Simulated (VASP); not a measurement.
# TiClO (Pmmn) in VASP: notebook, part 2 of 2

VASP 6.6.1. The steps go on from the part before.

## Step 3: Single point, r2SCAN+U, collinear spin

File POSCAR:

```
TiClO
1.0
    3.8217614600      0.0000000000      0.0000000000
    0.0000000000      3.3927470300      0.0000000000
    0.0000000000      0.0000000000      8.1209907400
O Cl Ti
2 2 2
Direct
    0.7500000000      0.7500000000      0.9446000000
    0.2500000000      0.2500000000      0.0554000000
    0.2500000000      0.2500000000      0.6680400000
    0.7500000000      0.7500000000      0.3319600000
    0.2500000000      0.7500000000      0.8806800000
    0.7500000000      0.2500000000      0.1193200000
```

File INCAR.step1:

```
PREC     = Accurate       # precision mode
ENCUT    = 520            # plane-wave cutoff, eV
ISMEAR   = 1              # smearing method
SIGMA    = 0.0162         # smearing width, eV
LREAL    = False          # projectors in reciprocal space
LASPH    = True           # aspherical terms in the spheres
NELM     = 150            # most SCF steps
ISPIN    = 2              # spin polarisation
MAGMOM   = 0 0 0 0 1 -1   # initial moments
LMAXMIX  = 4              # l up to which the mixer works
LDAU     = True           # DFT+U
LDAUTYPE = 2            
LDAUL    = -1 -1 2        # shell
LDAUU    = 0 0 6.08       # U, eV
LDAUJ    = 0 0 0        
NBANDS   = 38             # bands
GGA      = PE             # functional
ALGO     = Normal         # electronic algorithm
EDIFF    = 1E-4           # SCF threshold, eV
LWAVE    = True           # write WAVECAR
LCHARG   = False          # write CHGCAR
```

File INCAR.step2:

```
PREC     = Accurate       # precision mode
ENCUT    = 520            # plane-wave cutoff, eV
EDIFF    = 1E-7           # SCF threshold, eV
ISMEAR   = 1              # smearing method
SIGMA    = 0.0162         # smearing width, eV
LREAL    = False          # projectors in reciprocal space
LASPH    = True           # aspherical terms in the spheres
NELM     = 150            # most SCF steps
ALGO     = Normal         # electronic algorithm
ISIF     = 2              # what is computed and relaxed
LWAVE    = False          # write WAVECAR
LCHARG   = False          # write CHGCAR
ISPIN    = 2              # spin polarisation
MAGMOM   = 0 0 0 0 1 -1   # initial moments
LORBIT   = 11             # projections on sites
LMAXMIX  = 4              # l up to which the mixer works
LDAU     = True           # DFT+U
LDAUTYPE = 2            
LDAUL    = -1 -1 2        # shell
LDAUU    = 0 0 6.08       # U, eV
LDAUJ    = 0 0 0        
LDAUPRINT= 1            
METAGGA  = R2SCAN         # meta-GGA
LMIXTAU  = True         
NBANDS   = 38             # bands
ISTART   = 1
```

File KPOINTS:

```
Automatic mesh
0
Gamma
  5 5 3
```

Potentials or basis: VASP PAW PBE potentials, release 64 (O, Cl, Ti_sv).

The run is started by

```sh
cat potpaw_PBE.64/O/POTCAR potpaw_PBE.64/Cl/POTCAR potpaw_PBE.64/Ti_sv/POTCAR > POTCAR
cp INCAR.step1 INCAR
mpirun -np 1 vasp_std > vasp.out
cp INCAR.step2 INCAR
mpirun -np 1 vasp_std > vasp.out
```

OUTCAR:

```text
PREC = Accurate
   ENCUT = 520
   EDIFF = 1E-7
   ISMEAR = 1
   LREAL = False
   LASPH = True
   NELM = 150
   ISIF = 2
   ISPIN = 2
   LORBIT = 11
   METAGGA = R2SCAN
   ISTART = 1

 ion  position               nearest neighbor table
   1  0.750  0.750  0.945-   5 1.98   5 1.98   6 2.21   6 2.21
   2  0.250  0.250  0.055-   6 1.98   6 1.98   5 2.21   5 2.21
   3  0.250  0.250  0.668-   5 2.42   5 2.42
   4  0.750  0.750  0.332-   6 2.42   6 2.42
   5  0.250  0.750  0.881-   1 1.98   1 1.98   2 2.21   2 2.21   3 2.42   3 2.42
   6  0.750  0.250  0.119-   2 1.98   2 1.98   1 2.21   1 2.21   4 2.42   4 2.42

  LATTYP: Found a simple orthorhombic cell.
 ALAT       =     3.3927470300
 B/A-ratio  =     1.1264504622
 C/A-ratio  =     2.3936328492

  Lattice vectors:

 A1 = (   0.0000000000,  -3.3927470300,   0.0000000000)
 A2 = (   3.8217614600,   0.0000000000,   0.0000000000)
 A3 = (   0.0000000000,   0.0000000000,   8.1209907400)

Analysis of symmetry for initial positions (statically):
=====================================================================
 Subroutine PRICEL returns:
 Original cell was already a primitive cell.

 Routine SETGRP: Setting up the symmetry group for a
 simple orthorhombic supercell.

 Subroutine GETGRP returns: Found  8 space group operations
 (whereof  2 operations were pure point group operations)
 out of a pool of  8 trial point group operations.

The static configuration has the point symmetry S_2 .
 The point group associated with its full space group is D_2h.

Analysis of symmetry for dynamics (positions and initial velocities):
=====================================================================
 Subroutine PRICEL returns:
 Original cell was already a primitive cell.

 Routine SETGRP: Setting up the symmetry group for a
 simple orthorhombic supercell.

 Subroutine GETGRP returns: Found  8 space group operations
 (whereof  2 operations were pure point group operations)
 out of a pool of  8 trial point group operations.

The dynamic configuration has the point symmetry S_2 .
 The point group associated with its full space group is D_2h.

Analysis of structural, dynamic, and magnetic symmetry:
=====================================================================
 Subroutine PRICEL returns:
 Original cell was already a primitive cell.

 Routine SETGRP: Setting up the symmetry group for a
 simple orthorhombic supercell.

 Subroutine GETGRP returns: Found  8 space group operations
 (whereof  2 operations were pure point group operations)
 out of a pool of  8 trial point group operations.

The overall configuration has the point symmetry S_2 .
 The point group associated with its full space group is D_2h.

 Subroutine INISYM returns: Found  8 space group operations
 (whereof  2 operations are pure point group operations),
 and found     1 'primitive' translations

[... 190 lines left out ...]
  0.0000 -0.0000  0.2952 -0.0000  0.3252

 occupancies and eigenvectors

  o =  0.0206  v =  0.0000 -0.0000  0.8986 -0.0000  0.4387  0.0000  0.0000  0.0000  0.0000  0.0000      0.0000  0.0000  0.0000  0.0000  0.0000  0.0000  0.0000  0.0000  0.0000  0.0000
  o =  0.0387  v =  1.0000  0.0000  0.0000  0.0000  0.0000  0.0000  0.0000  0.0000  0.0000  0.0000      0.0000  0.0000  0.0000  0.0000  0.0000  0.0000  0.0000  0.0000  0.0000  0.0000
  o =  0.0457  v =  0.0000  0.0000  0.0000  0.0000  0.0000  1.0000  0.0000  0.0000  0.0000  0.0000      0.0000  0.0000  0.0000  0.0000  0.0000  0.0000  0.0000  0.0000  0.0000  0.0000
  o =  0.0547  v =  0.0000 -0.0000  0.0000  1.0000 -0.0000  0.0000  0.0000  0.0000  0.0000  0.0000      0.0000  0.0000  0.0000  0.0000  0.0000  0.0000  0.0000  0.0000  0.0000  0.0000
  o =  0.0609  v =  0.0000  0.0000  0.0000  0.0000  0.0000  0.0000 -0.0000  0.0000  1.0000  0.0000      0.0000  0.0000  0.0000  0.0000  0.0000  0.0000  0.0000  0.0000  0.0000  0.0000
  o =  0.1042  v =  0.0000 -1.0000 -0.0000 -0.0000 -0.0000  0.0000  0.0000  0.0000  0.0000  0.0000      0.0000  0.0000  0.0000  0.0000  0.0000  0.0000  0.0000  0.0000  0.0000  0.0000
  o =  0.1057  v =  0.0000  0.0000  0.0000  0.0000  0.0000  0.0000  1.0000  0.0000  0.0000 -0.0000      0.0000  0.0000  0.0000  0.0000  0.0000  0.0000  0.0000  0.0000  0.0000  0.0000
  o =  0.1487  v =  0.0000  0.0000  0.4387 -0.0000 -0.8986  0.0000  0.0000  0.0000  0.0000  0.0000      0.0000  0.0000  0.0000  0.0000  0.0000  0.0000  0.0000  0.0000  0.0000  0.0000
  o =  0.1750  v =  0.0000  0.0000  0.0000  0.0000  0.0000  0.0000  0.0000 -0.4535 -0.0000  0.8913      0.0000  0.0000  0.0000  0.0000  0.0000  0.0000  0.0000  0.0000  0.0000  0.0000
  o =  0.9054  v =  0.0000  0.0000  0.0000  0.0000  0.0000  0.0000 -0.0000 -0.8913 -0.0000 -0.4535      0.0000  0.0000  0.0000  0.0000  0.0000  0.0000  0.0000  0.0000  0.0000  0.0000

 number of electron      50.0000012 magnetization       0.0000000

 Free energy of the ion-electron system (eV)
  ---------------------------------------------------
  ext. energy  EPLUGINS =         0.00000000
  ---------------------------------------------------
  free energy    TOTEN  =       -60.38650065 eV

  energy without entropy =      -60.38650065  energy(sigma->0) =      -60.38650065

 E-fermi :   2.2142     XC(G=0):  -9.9834

 val. band max:        2.0788075604   @ k =   0.2000   0.2000   0.3333
 cond. band min:       6.5425684440   @ k =   0.0000   0.2000   0.3333
 fundamental gap:      4.4637608836
 Fermi energy:         2.2141740750

 spin component 1

 k-point     1 :       0.0000    0.0000    0.0000
  band No.  band energies     occupation
      1     -56.9728      1.00000
      2     -55.9065      1.00000
      3     -32.3324      1.00000
      4     -32.1080      1.00000
      5     -32.0958      1.00000
      6     -31.9424      1.00000
[... 709 lines left out ...]
     36      11.8322      0.00000
     37      12.9713      0.00000
 Fermi energy:         2.2141740750

 spin component 2

 k-point     1 :       0.0000    0.0000    0.0000
  band No.  band energies     occupation
      1     -56.9728      1.00000
      2     -55.9065      1.00000
      3     -32.3324      1.00000
      4     -32.1080      1.00000
      5     -32.0958      1.00000
      6     -31.9424      1.00000
[... 709 lines left out ...]
     36      11.8322      0.00000
     37      12.9712      0.00000
 [bands above 37 left out]

------------------------ aborting loop because EDIFF is reached ----------------------------------------

  FORCE on cell =-STRESS in cart. coord.  units (eV):
  Direction    XX          YY          ZZ          XY          YZ          ZX
  --------------------------------------------------------------------------------------
  -------------------------------------------------------------------------------------
  Total        4.9802159      4.2586246      2.2946705      0.0000000      0.0000000      0.0000000
  in kB       75.7765247     64.7971449     34.9145818      0.0000000      0.0000000      0.0000000
  external PRESSURE =      58.4960838 kB  Pullay stress =       0.0000000 kB

 VOLUME and BASIS-vectors are now :
 -----------------------------------------------------------------------------
  energy-cutoff  :      520.00
  volume of cell :      105.30
      direct lattice vectors                 reciprocal lattice vectors
     3.821761460  0.000000000  0.000000000     0.261659450  0.000000000  0.000000000
     0.000000000  3.392747030  0.000000000     0.000000000  0.294746408  0.000000000
     0.000000000  0.000000000  8.120990740     0.000000000  0.000000000  0.123137685

 POSITION                                       TOTAL-FORCE (eV/Angst)
 -----------------------------------------------------------------------------------
      2.86632      2.54456      7.67109         0.000000      0.000000      0.217714
      0.95544      0.84819      0.44990         0.000000      0.000000     -0.217714
      0.95544      0.84819      5.42515         0.000000      0.000000     -0.418952
      2.86632      2.54456      2.69584         0.000000      0.000000      0.418952
      0.95544      2.54456      7.15199         0.000000      0.000000      0.061403
      2.86632      0.84819      0.96900         0.000000      0.000000     -0.061403
 -----------------------------------------------------------------------------------
    total drift:                                0.000000      0.000000     -0.000000

  FREE ENERGIE OF THE ION-ELECTRON SYSTEM (eV)
  ---------------------------------------------------
  free  energy   TOTEN  =       -60.3865006526 eV

  energy  without entropy=      -60.3865006526  energy(sigma->0) =      -60.38650065

 total charge

# of ion       s       p       d       tot
------------------------------------------
    1        1.564   3.581   0.000   5.145
    2        1.564   3.581   0.000   5.145
    3        1.608   3.613   0.000   5.221
    4        1.608   3.613   0.000   5.221
    5        2.168   6.178   1.640   9.987
    6        2.168   6.178   1.640   9.987
--------------------------------------------------
tot         10.682  26.745   3.280  40.706

 magnetization (x)

# of ion       s       p       d       tot
------------------------------------------
    1       -0.002  -0.031   0.000  -0.032
    2        0.002   0.031   0.000   0.032
    3        0.000  -0.001   0.000  -0.001
    4       -0.000   0.001   0.000   0.001
    5        0.010   0.007   0.922   0.938
    6       -0.010  -0.007  -0.922  -0.938
--------------------------------------------------
tot          0.000   0.000   0.000   0.000
```

Run time: 19 min. Hardware: 1 thread of Intel Xeon 8259CL, shared host; peak memory 0.32 GiB.

What came out:

```
Free energy                                           : -60.3865 eV
Pressure                                              : 5.8 GPa
Largest force                                         : 0.419 eV/Å
Band gap on the k mesh                                : 4.46 eV
Net moment                                            : 0.00 μB per cell
Site moments                                          : O -0.03, +0.03; Cl -0.00, +0.00; Ti +0.94, -0.94 μB
Valence electrons inside the program's atomic spheres : O 5.14; Cl 5.22; Ti 9.99
```

Forces in eV/Å, atoms in the order of the input:
```
O    0.000  0.000  0.218
O    0.000  0.000 -0.218
Cl   0.000  0.000 -0.419
Cl   0.000  0.000  0.419
Ti   0.000  0.000  0.061
Ti   0.000  0.000 -0.061
```

Eigenvalues of the final occupation matrices:
```
    site  spin  trace               eigenvalues
site 5 d     1   1.29  0.05 0.06 0.11 0.18 0.91
site 5 d     2   0.37  0.02 0.04 0.05 0.10 0.15
site 6 d     1   0.37  0.02 0.04 0.05 0.10 0.15
site 6 d     2   1.29  0.05 0.06 0.11 0.18 0.91
```

Caveat: the cell stands under pressure; the PAW data sets were made with another functional, which shifts forces and pressure a little.
